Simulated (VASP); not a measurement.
# Mo3Pt in VASP: notebook

Runs on Mo3Pt. Level: PBEsol. Tasks: single point.

All numbers are computed with VASP 6.6.1; they aren't measurements. Logs are shortened: lines on timing, memory, paths and dates and some standing lists are left out, and cuts for length are marked.

## Step 1: The cell of the first run

Symmetry: Pm-3m, No. 221, cubic system. Conventional cell: a = 3.974 Å, b = 3.974 Å, c = 3.974 Å, α = 90.00°, β = 90.00°, γ = 90.00°. Within 3.7 Å of Mo (site symmetry 4/mmm) lie 8 Mo at 2.81 Å and 4 Pt at 2.81 Å. Within 3.7 Å of Pt (site symmetry m-3m) lie 12 Mo at 2.81 Å.

## Step 2: Single point, PBEsol

Input file INCAR:

```
SYSTEM = Mo3Pt
PREC = Accurate
ENCUT = 500
EDIFF = 1E-6
ISMEAR = 1
SIGMA = 0.1
LREAL = .False.
LASPH = .True.
NELM = 120
ALGO = Normal
ISIF = 2
LWAVE = .False.
LCHARG = .False.
GGA = PS
NBANDS = 34
GGA_COMPAT = .False.
```

Input file KPOINTS:

```
Automatic mesh
0
Gamma
  5 5 5
  0 0 0
```

Input file POSCAR:

```
Mo3Pt
1.0
    3.9739840000      0.0000000000      0.0000000000
    0.0000000000      3.9739840000      0.0000000000
    0.0000000000      0.0000000000      3.9739840000
Mo Pt
3 1
Direct
    0.0000000000      0.5000000000      0.5000000000
    0.5000000000      0.0000000000      0.5000000000
    0.5000000000      0.5000000000      0.0000000000
    0.0000000000      0.0000000000      0.0000000000
```

Potentials or basis: VASP PAW PBE potentials, release 64 (Mo_sv, Pt).

Launch:

```console
cat potpaw_PBE.64/Mo_sv/POTCAR potpaw_PBE.64/Pt/POTCAR > POTCAR
mpirun -np 1 vasp_std > vasp.out
```

OUTCAR:

```text
SYSTEM = Mo3Pt
   PREC = Accurate
   ENCUT = 500
   EDIFF = 1E-6
   ISMEAR = 1
   LREAL = .False.
   LASPH = .True.
   NELM = 120
   ISIF = 2
   GGA = PS

 ion  position               nearest neighbor table
   1  0.000  0.500  0.500-   2 2.81   3 2.81   4 2.81   3 2.81   4 2.81   2 2.81   4 2.81   4 2.81
                             2 2.81   3 2.81   3 2.81   2 2.81
   2  0.500  0.000  0.500-   1 2.81   3 2.81   4 2.81   3 2.81   4 2.81   1 2.81   3 2.81   3 2.81
                             1 2.81   4 2.81   4 2.81   1 2.81
   3  0.500  0.500  0.000-   1 2.81   2 2.81   4 2.81   1 2.81   2 2.81   2 2.81   4 2.81   2 2.81
                             1 2.81   4 2.81   1 2.81   4 2.81
   4  0.000  0.000  0.000-   1 2.81   2 2.81   3 2.81   1 2.81   2 2.81   1 2.81   3 2.81   1 2.81
                             2 2.81   3 2.81   2 2.81   3 2.81

  LATTYP: Found a simple cubic cell.
 ALAT       =     3.9739840000

  Lattice vectors:

 A1 = (   3.9739840000,   0.0000000000,   0.0000000000)
 A2 = (   0.0000000000,   3.9739840000,   0.0000000000)
 A3 = (   0.0000000000,   0.0000000000,   3.9739840000)

Analysis of symmetry for initial positions (statically):
=====================================================================
 Subroutine PRICEL returns:
 Original cell was already a primitive cell.

 Routine SETGRP: Setting up the symmetry group for a
 simple cubic supercell.

 Subroutine GETGRP returns: Found 48 space group operations
 (whereof 48 operations were pure point group operations)
 out of a pool of 48 trial point group operations.

The static configuration has the point symmetry O_h .

Analysis of symmetry for dynamics (positions and initial velocities):
=====================================================================
 Subroutine PRICEL returns:
 Original cell was already a primitive cell.

 Routine SETGRP: Setting up the symmetry group for a
 simple cubic supercell.

 Subroutine GETGRP returns: Found 48 space group operations
 (whereof 48 operations were pure point group operations)
 out of a pool of 48 trial point group operations.

The dynamic configuration has the point symmetry O_h .

 Subroutine INISYM returns: Found 48 space group operations
 (whereof 48 operations are pure point group operations),
 and found     1 'primitive' translations

----------------------------------------------------------------------------------------

                                     Primitive cell

  volume of cell :      62.7593

  direct lattice vectors                    reciprocal lattice vectors
     3.973984000  0.000000000  0.000000000     0.251636645  0.000000000  0.000000000
     0.000000000  3.973984000  0.000000000     0.000000000  0.251636645  0.000000000
     0.000000000  0.000000000  3.973984000     0.000000000  0.000000000  0.251636645

  length of vectors
     3.973984000  3.973984000  3.973984000     0.251636645  0.251636645  0.251636645

  position of ions in fractional coordinates (direct lattice)
     0.000000000  0.500000000  0.500000000
     0.500000000  0.000000000  0.500000000
     0.500000000  0.500000000  0.000000000
     0.000000000  0.000000000  0.000000000

  ion indices of the primitive-cell ions
   primitive index   ion index
                 1           1
                 2           2
                 3           3
                 4           4

----------------------------------------------------------------------------------------

 KPOINTS: Automatic mesh

Automatic generation of k-mesh.
 Grid dimensions read from file:
 generate k-points for:    5    5    5

 Generating k-lattice:

  Cartesian coordinates                     Fractional coordinates (reciprocal lattice)
     0.050327329  0.000000000  0.000000000     0.200000000  0.000000000  0.000000000
     0.000000000  0.050327329  0.000000000     0.000000000  0.200000000  0.000000000
     0.000000000  0.000000000  0.050327329     0.000000000  0.000000000  0.200000000

  Length of vectors
     0.050327329  0.050327329  0.050327329

  Shift w.r.t. Gamma in fractional coordinates (k-lattice)
     0.000000000  0.000000000  0.000000000

 Subroutine IBZKPT returns following result:
 ===========================================

 Found     10 irreducible k-points:

 Following reciprocal coordinates:
            Coordinates               Weight
  0.000000  0.000000  0.000000      1.000000
  0.200000  0.000000  0.000000      6.000000
  0.400000  0.000000  0.000000      6.000000
  0.200000  0.200000  0.000000     12.000000
  0.400000  0.200000  0.000000     24.000000
  0.400000  0.400000  0.000000     12.000000
  0.200000  0.200000  0.200000      8.000000
  0.400000  0.200000  0.200000     24.000000
  0.400000  0.400000  0.200000     24.000000
  0.400000  0.400000  0.400000      8.000000
   k-points           NKPTS =     10   k-points in BZ     NKDIM =     10   number of bands    NBANDS=     34
   number of dos      NEDOS =    301   number of ions     NIONS =      4
   total plane-waves  NPLWV =  27000
   dimension x,y,z NGX =    30 NGY =   30 NGZ =   30
   dimension x,y,z NGXF=    60 NGYF=   60 NGZF=   60
   ions per type =               3   1
   NGX,Y,Z   is equivalent  to a cutoff of  12.55, 12.55, 12.55 a.u.
   NGXF,Y,Z  is equivalent  to a cutoff of  25.10, 25.10, 25.10 a.u.
 SYSTEM =  Mo3Pt
   PREC   = accura    normal or accurate (medium, high low for compatibility)
   ISTART =      0    job   : 0-new  1-cont  2-samecut
   ICHARG =      2    charge: 1-file 2-atom 10-const
   ISPIN  =      1    spin polarized calculation?
   LNONCOLLINEAR =      F non collinear calculations
   LSORBIT =      F    spin-orbit coupling
   LASPH  =      T    aspherical Exc in radial PAW
   ENCUT  =  500.0 eV  36.75 Ry    6.06 a.u.   7.25  7.25  7.25*2*pi/ulx,y,z
   NELM   =    120;   NELMIN=  2; NELMDL= -5     # of ELM steps
   EDIFF  = 0.1E-05   stopping-criterion for ELM
   LREAL  =      F    real-space projection
   EDIFFG = 0.1E-04   stopping-criterion for IOM
   NSW    =      0    number of steps for IOM
   IBRION =     -1    ionic relax: 0-MD 1-quasi-New 2-CG
   NFREE  =      0    steps in history (QN), initial steepest desc. (CG)
   ISIF   =      2    stress and relaxation
   ISYM   =      2    0-nonsym 1-usesym 2-fastsym
   POTIM  = 0.5000    time-step for ionic-motion
   TEBEG  =    0.0;   TEEND  =   0.0 temperature during run
   PSTRESS=    0.0 pullay stress
   NELECT =      52.0000    total number of electrons
   NUPDOWN=      -1.0000    fix difference up-down
   EMIN   =  10.00;   EMAX   =-10.00  energy-range for DOS
   EFERMI =   0.00;   METHOD = LEGACY
   ISMEAR =     1;   SIGMA  =   0.10  broadening in eV -4-tet -1-fermi 0-gaus
   EFERMI_NEDOS =   21; number of points for ismear=-14 and -15
   IALGO  =     38    algorithm
   IMIX   =      4    mixing-type and parameters
     AMIX     =   0.40;   BMIX     =  1.00
     AMIX_MAG =   1.60;   BMIX_MAG =  1.00
  volume/ion in A,a.u.               =      15.69       105.88
  Fermi-wavevector in a.u.,A,eV,Ry     =   1.537623  2.905686 32.168038  2.364284
  Thomas-Fermi vector in A             =   2.644106
   LORBIT       =      0    0 simple, 1 ext, 2 COOP (PROOUT), +10 PAW based schemes
   GGA     = PS    functional components
   LHFCALC =     F    Hartree Fock is set to
   AEXX    =    0.0000 exact exchange contribution
   IVDW    =     0    specifies the selected vdW correction
   LEPSILON=     F    determine dielectric tensor
   LRPA    =     F    only Hartree local field effects (RPA)
 non-spin polarized calculation
 Methfessel and Paxton  Order N= 1 SIGMA  =   0.10
  energy-cutoff  :      500.00
  volume of cell :       62.76
 maximum number of plane-waves:      1599
 NGX is ok and might be reduce to    30
   NGX = 15   NGY = 15   NGZ = 15

 number of electron      52.0000018 magnetization

 Free energy of the ion-electron system (eV)
  ---------------------------------------------------
  ext. energy  EPLUGINS =         0.00000000
  ---------------------------------------------------
  free energy    TOTEN  =       -42.65816902 eV

  energy without entropy =      -42.65846230  energy(sigma->0) =      -42.65826678

 E-fermi :  11.6388     XC(G=0): -13.4766

 val. band max:       11.6152536077   @ k =   0.4000   0.4000   0.4000
 cond. band min:      11.7557625092   @ k =   0.4000   0.4000   0.2000
 fundamental gap:      0.1405089014
 Fermi energy:        11.6387709179

 k-point     1 :       0.0000    0.0000    0.0000
  band No.  band energies     occupation
      1     -49.0788      2.00000
      2     -48.8356      2.00000
      3     -48.8356      2.00000
      4     -23.5233      2.00000
      5     -23.5233      2.00000
      6     -23.5233      2.00000
[... 26 lines left out ...]
     33      15.6071      0.00000
     34      16.3161      0.00000

 k-point     2 :       0.2000    0.0000    0.0000
  band No.  band energies     occupation
      1     -49.0583      2.00000
      2     -48.8561      2.00000
      3     -48.8354      2.00000
      4     -23.4761      2.00000
      5     -23.4761      2.00000
      6     -23.4490      2.00000
[... 26 lines left out ...]
     33      15.0370      0.00000
     34      16.3184      0.00000

 k-point     3 :       0.4000    0.0000    0.0000
  band No.  band energies     occupation
      1     -49.0107      2.00000
      2     -48.9036      2.00000
      3     -48.8349      2.00000
      4     -23.3769      2.00000
      5     -23.3769      2.00000
      6     -23.2534      2.00000
[... 26 lines left out ...]
     33      14.5810      0.00000
     34      16.3222      0.00000

 k-point     4 :       0.2000    0.2000    0.0000
  band No.  band energies     occupation
      1     -49.0395      2.00000
      2     -48.8635      2.00000
      3     -48.8465      2.00000
      4     -23.5067      2.00000
      5     -23.4269      2.00000
      6     -23.3255      2.00000
[... 26 lines left out ...]
     33      15.5326      0.00000
     34      16.1224      0.00000

 k-point     5 :       0.4000    0.2000    0.0000
  band No.  band energies     occupation
      1     -48.9949      2.00000
      2     -48.9036      2.00000
      3     -48.8502      2.00000
      4     -23.4309      2.00000
      5     -23.3205      2.00000
      6     -23.2708      2.00000
[... 26 lines left out ...]
     33      15.0578      0.00000
     34      15.2719      0.00000

 k-point     6 :       0.4000    0.4000    0.0000
  band No.  band energies     occupation
      1     -48.9556      2.00000
      2     -48.9081      2.00000
      3     -48.8843      2.00000
      4     -23.4723      2.00000
      5     -23.3825      2.00000
      6     -23.1840      2.00000
[... 26 lines left out ...]
     33      15.0773      0.00000
     34      15.9782      0.00000

 k-point     7 :       0.2000    0.2000    0.2000
  band No.  band energies     occupation
      1     -49.0225      2.00000
      2     -48.8632      2.00000
      3     -48.8632      2.00000
      4     -23.5652      2.00000
      5     -23.3127      2.00000
      6     -23.3127      2.00000
[... 26 lines left out ...]
     33      15.9254      0.00000
     34      16.9974      0.00000

 k-point     8 :       0.4000    0.2000    0.2000
  band No.  band energies     occupation
      1     -48.9817      2.00000
      2     -48.9036      2.00000
      3     -48.8629      2.00000
      4     -23.5321      2.00000
      5     -23.3154      2.00000
      6     -23.2927      2.00000
[... 26 lines left out ...]
     33      14.8395      0.00000
     34      15.4314      0.00000

 k-point     9 :       0.4000    0.4000    0.2000
  band No.  band energies     occupation
      1     -48.9486      2.00000
      2     -48.9079      2.00000
      3     -48.8907      2.00000
      4     -23.5830      2.00000
      5     -23.4434      2.00000
      6     -23.3034      2.00000
[... 26 lines left out ...]
     33      14.8829      0.00000
     34      15.8533      0.00000

 k-point    10 :       0.4000    0.4000    0.4000
  band No.  band energies     occupation
      1     -48.9309      2.00000
      2     -48.9076      2.00000
      3     -48.9076      2.00000
      4     -23.7283      2.00000
      5     -23.4448      2.00000
      6     -23.4373      2.00000
[... 26 lines left out ...]
     33      15.5645      0.00000
     34      15.7171      0.00000

------------------------ aborting loop because EDIFF is reached ----------------------------------------

  FORCE on cell =-STRESS in cart. coord.  units (eV):
  Direction    XX          YY          ZZ          XY          YZ          ZX
  --------------------------------------------------------------------------------------
  -------------------------------------------------------------------------------------
  Total       -3.9159622     -3.9159622     -3.9159622     -0.0000000      0.0000000     -0.0000000
  in kB      -99.9702380    -99.9702380    -99.9702380     -0.0000000      0.0000000     -0.0000000
  external PRESSURE =     -99.9702380 kB  Pullay stress =       0.0000000 kB

 VOLUME and BASIS-vectors are now :
 -----------------------------------------------------------------------------
  energy-cutoff  :      500.00
  volume of cell :       62.76
      direct lattice vectors                 reciprocal lattice vectors
     3.973984000  0.000000000  0.000000000     0.251636645  0.000000000  0.000000000
     0.000000000  3.973984000  0.000000000     0.000000000  0.251636645  0.000000000
     0.000000000  0.000000000  3.973984000     0.000000000  0.000000000  0.251636645

 POSITION                                       TOTAL-FORCE (eV/Angst)
 -----------------------------------------------------------------------------------
      0.00000      1.98699      1.98699         0.000000      0.000000      0.000000
      1.98699      0.00000      1.98699         0.000000      0.000000      0.000000
      1.98699      1.98699      0.00000         0.000000      0.000000      0.000000
      0.00000      0.00000      0.00000         0.000000      0.000000      0.000000
 -----------------------------------------------------------------------------------
    total drift:                                0.000000      0.000000     -0.000000

  FREE ENERGIE OF THE ION-ELECTRON SYSTEM (eV)
  ---------------------------------------------------
  free  energy   TOTEN  =       -42.6581690159 eV

  energy  without entropy=      -42.6584623041  energy(sigma->0) =      -42.65826678
```

Wall time 20 s (1 thread of Intel Xeon Platinum 8488C (Sapphire Rapids), shared host); peak memory 0.17 GiB.

Results:

```
Free energy            : -42.6582 eV
Pressure               : -10.0 GPa
Band gap on the k mesh : zero (band 26 reaches 14.48 eV, above the bottom of band 27 at 11.21 eV)
```

Caveat: the PAW data sets were made with another functional, which shifts forces and pressure a little; spin-orbit coupling is left out, which moves the levels of the heavy elements.

## Step 3: Single point, PBEsol

INCAR is that of step 2.

Input file KPOINTS:

```
regular mesh
0
Gamma
  5 5 5
  0 0 0
```

POSCAR: that of step 2 with these lines changed.

```diff
@@ -9,3 +9,3 @@
     0.0000000000      0.5000000000      0.5000000000
-    0.5000000000      0.0000000000      0.5000000000
+    0.4748363355      0.0000000000      0.5000000000
     0.5000000000      0.5000000000      0.0000000000
```

Potentials or basis: VASP PAW PBE potentials, release 64 (Mo_sv, Pt).

Launch:

```console
cat potpaw_PBE.64/Mo_sv/POTCAR potpaw_PBE.64/Pt/POTCAR > POTCAR
mpirun -np 1 vasp_std > vasp.out
```

It took 40 s on 1 thread of Intel Xeon Platinum 8488C (Sapphire Rapids), shared host; peak memory 0.19 GiB.

It converged, with:

| Item | Value |
| --- | --- |
| Free energy | -42.6182 eV |
| Pressure | -9.5 GPa |
| Largest force | 0.820 eV/Å |
| Band gap on the k mesh | zero (band 26 reaches 14.48 eV, above the bottom of band 27 at 11.21 eV) |

Forces in eV/Å, atoms in the order of the input:
```
Mo  -0.431  0.000  0.000
Mo   0.820  0.000  0.000
Mo   0.015  0.000  0.000
Pt  -0.403  0.000  0.000
```

Stress tensor (GPa, compression positive):
```
-9.72  0.00  0.00
 0.00 -9.35  0.00
 0.00  0.00 -9.38
```

Levels at points of the mesh, in eV from the Fermi level:
```csv
k point,band 24,band 25,band 26,band 27,band 28,band 29
"(0.00, 0.00, 0.00)",0.36,2.80,2.84,2.85,2.99,3.13
```

Caveat: the PAW data sets were made with another functional, which shifts forces and pressure a little; spin-orbit coupling is left out, which moves the levels of the heavy elements.

## Step 4: Single point, PBEsol

Input file INCAR:

```
PREC = Accurate
ENCUT = 500
EDIFF = 1E-6
ISMEAR = 1
SIGMA = 0.1
LREAL = False
LASPH = True
NELM = 120
ALGO = Normal
ISIF = 2
LWAVE = False
LCHARG = False
GGA = PS
NBANDS = 34
GGA_COMPAT = False
```

Input file KPOINTS:

```
regular mesh
0
Gamma
  5 5 5
```

POSCAR: that of step 3 with these lines changed.

```diff
@@ -9,3 +9,3 @@
     0.0000000000      0.5000000000      0.5000000000
-    0.4748363355      0.0000000000      0.5000000000
+    0.5251636645      0.0000000000      0.5000000000
     0.5000000000      0.5000000000      0.0000000000
```

Launch:

```console
cat potpaw_PBE.64/Mo_sv/POTCAR potpaw_PBE.64/Pt/POTCAR > POTCAR
mpirun -np 1 vasp_std > vasp.out
```

It took 49 s on 1 thread of Intel Xeon Platinum 8488C (Sapphire Rapids), shared host; peak memory 0.19 GiB.

It converged, with:

- Free energy: -42.6182 eV
- Pressure: -9.5 GPa
- Largest force: 0.819 eV/Å
- Band gap on the k mesh: zero (band 26 reaches 14.48 eV, above the bottom of band 27 at 11.21 eV)

Forces in eV/Å, atoms in the order of the input:
```
Mo   0.431  0.000  0.000
Mo  -0.819  0.000  0.000
Mo  -0.015  0.000  0.000
Pt   0.403  0.000  0.000
```

Stress tensor (GPa, compression positive):
```
-9.72  0.00  0.00
 0.00 -9.34  0.00
 0.00  0.00 -9.38
```

Levels at points of the mesh, in eV from the Fermi level:
| k point | band 24 | band 25 | band 26 | band 27 | band 28 | band 29 |
| --- | --- | --- | --- | --- | --- | --- |
| (0.00, 0.00, 0.00) | 0.36 | 2.80 | 2.84 | 2.85 | 2.99 | 3.13 |

Caveat: the PAW data sets were made with another functional, which shifts forces and pressure a little; spin-orbit coupling is left out, which moves the levels of the heavy elements.
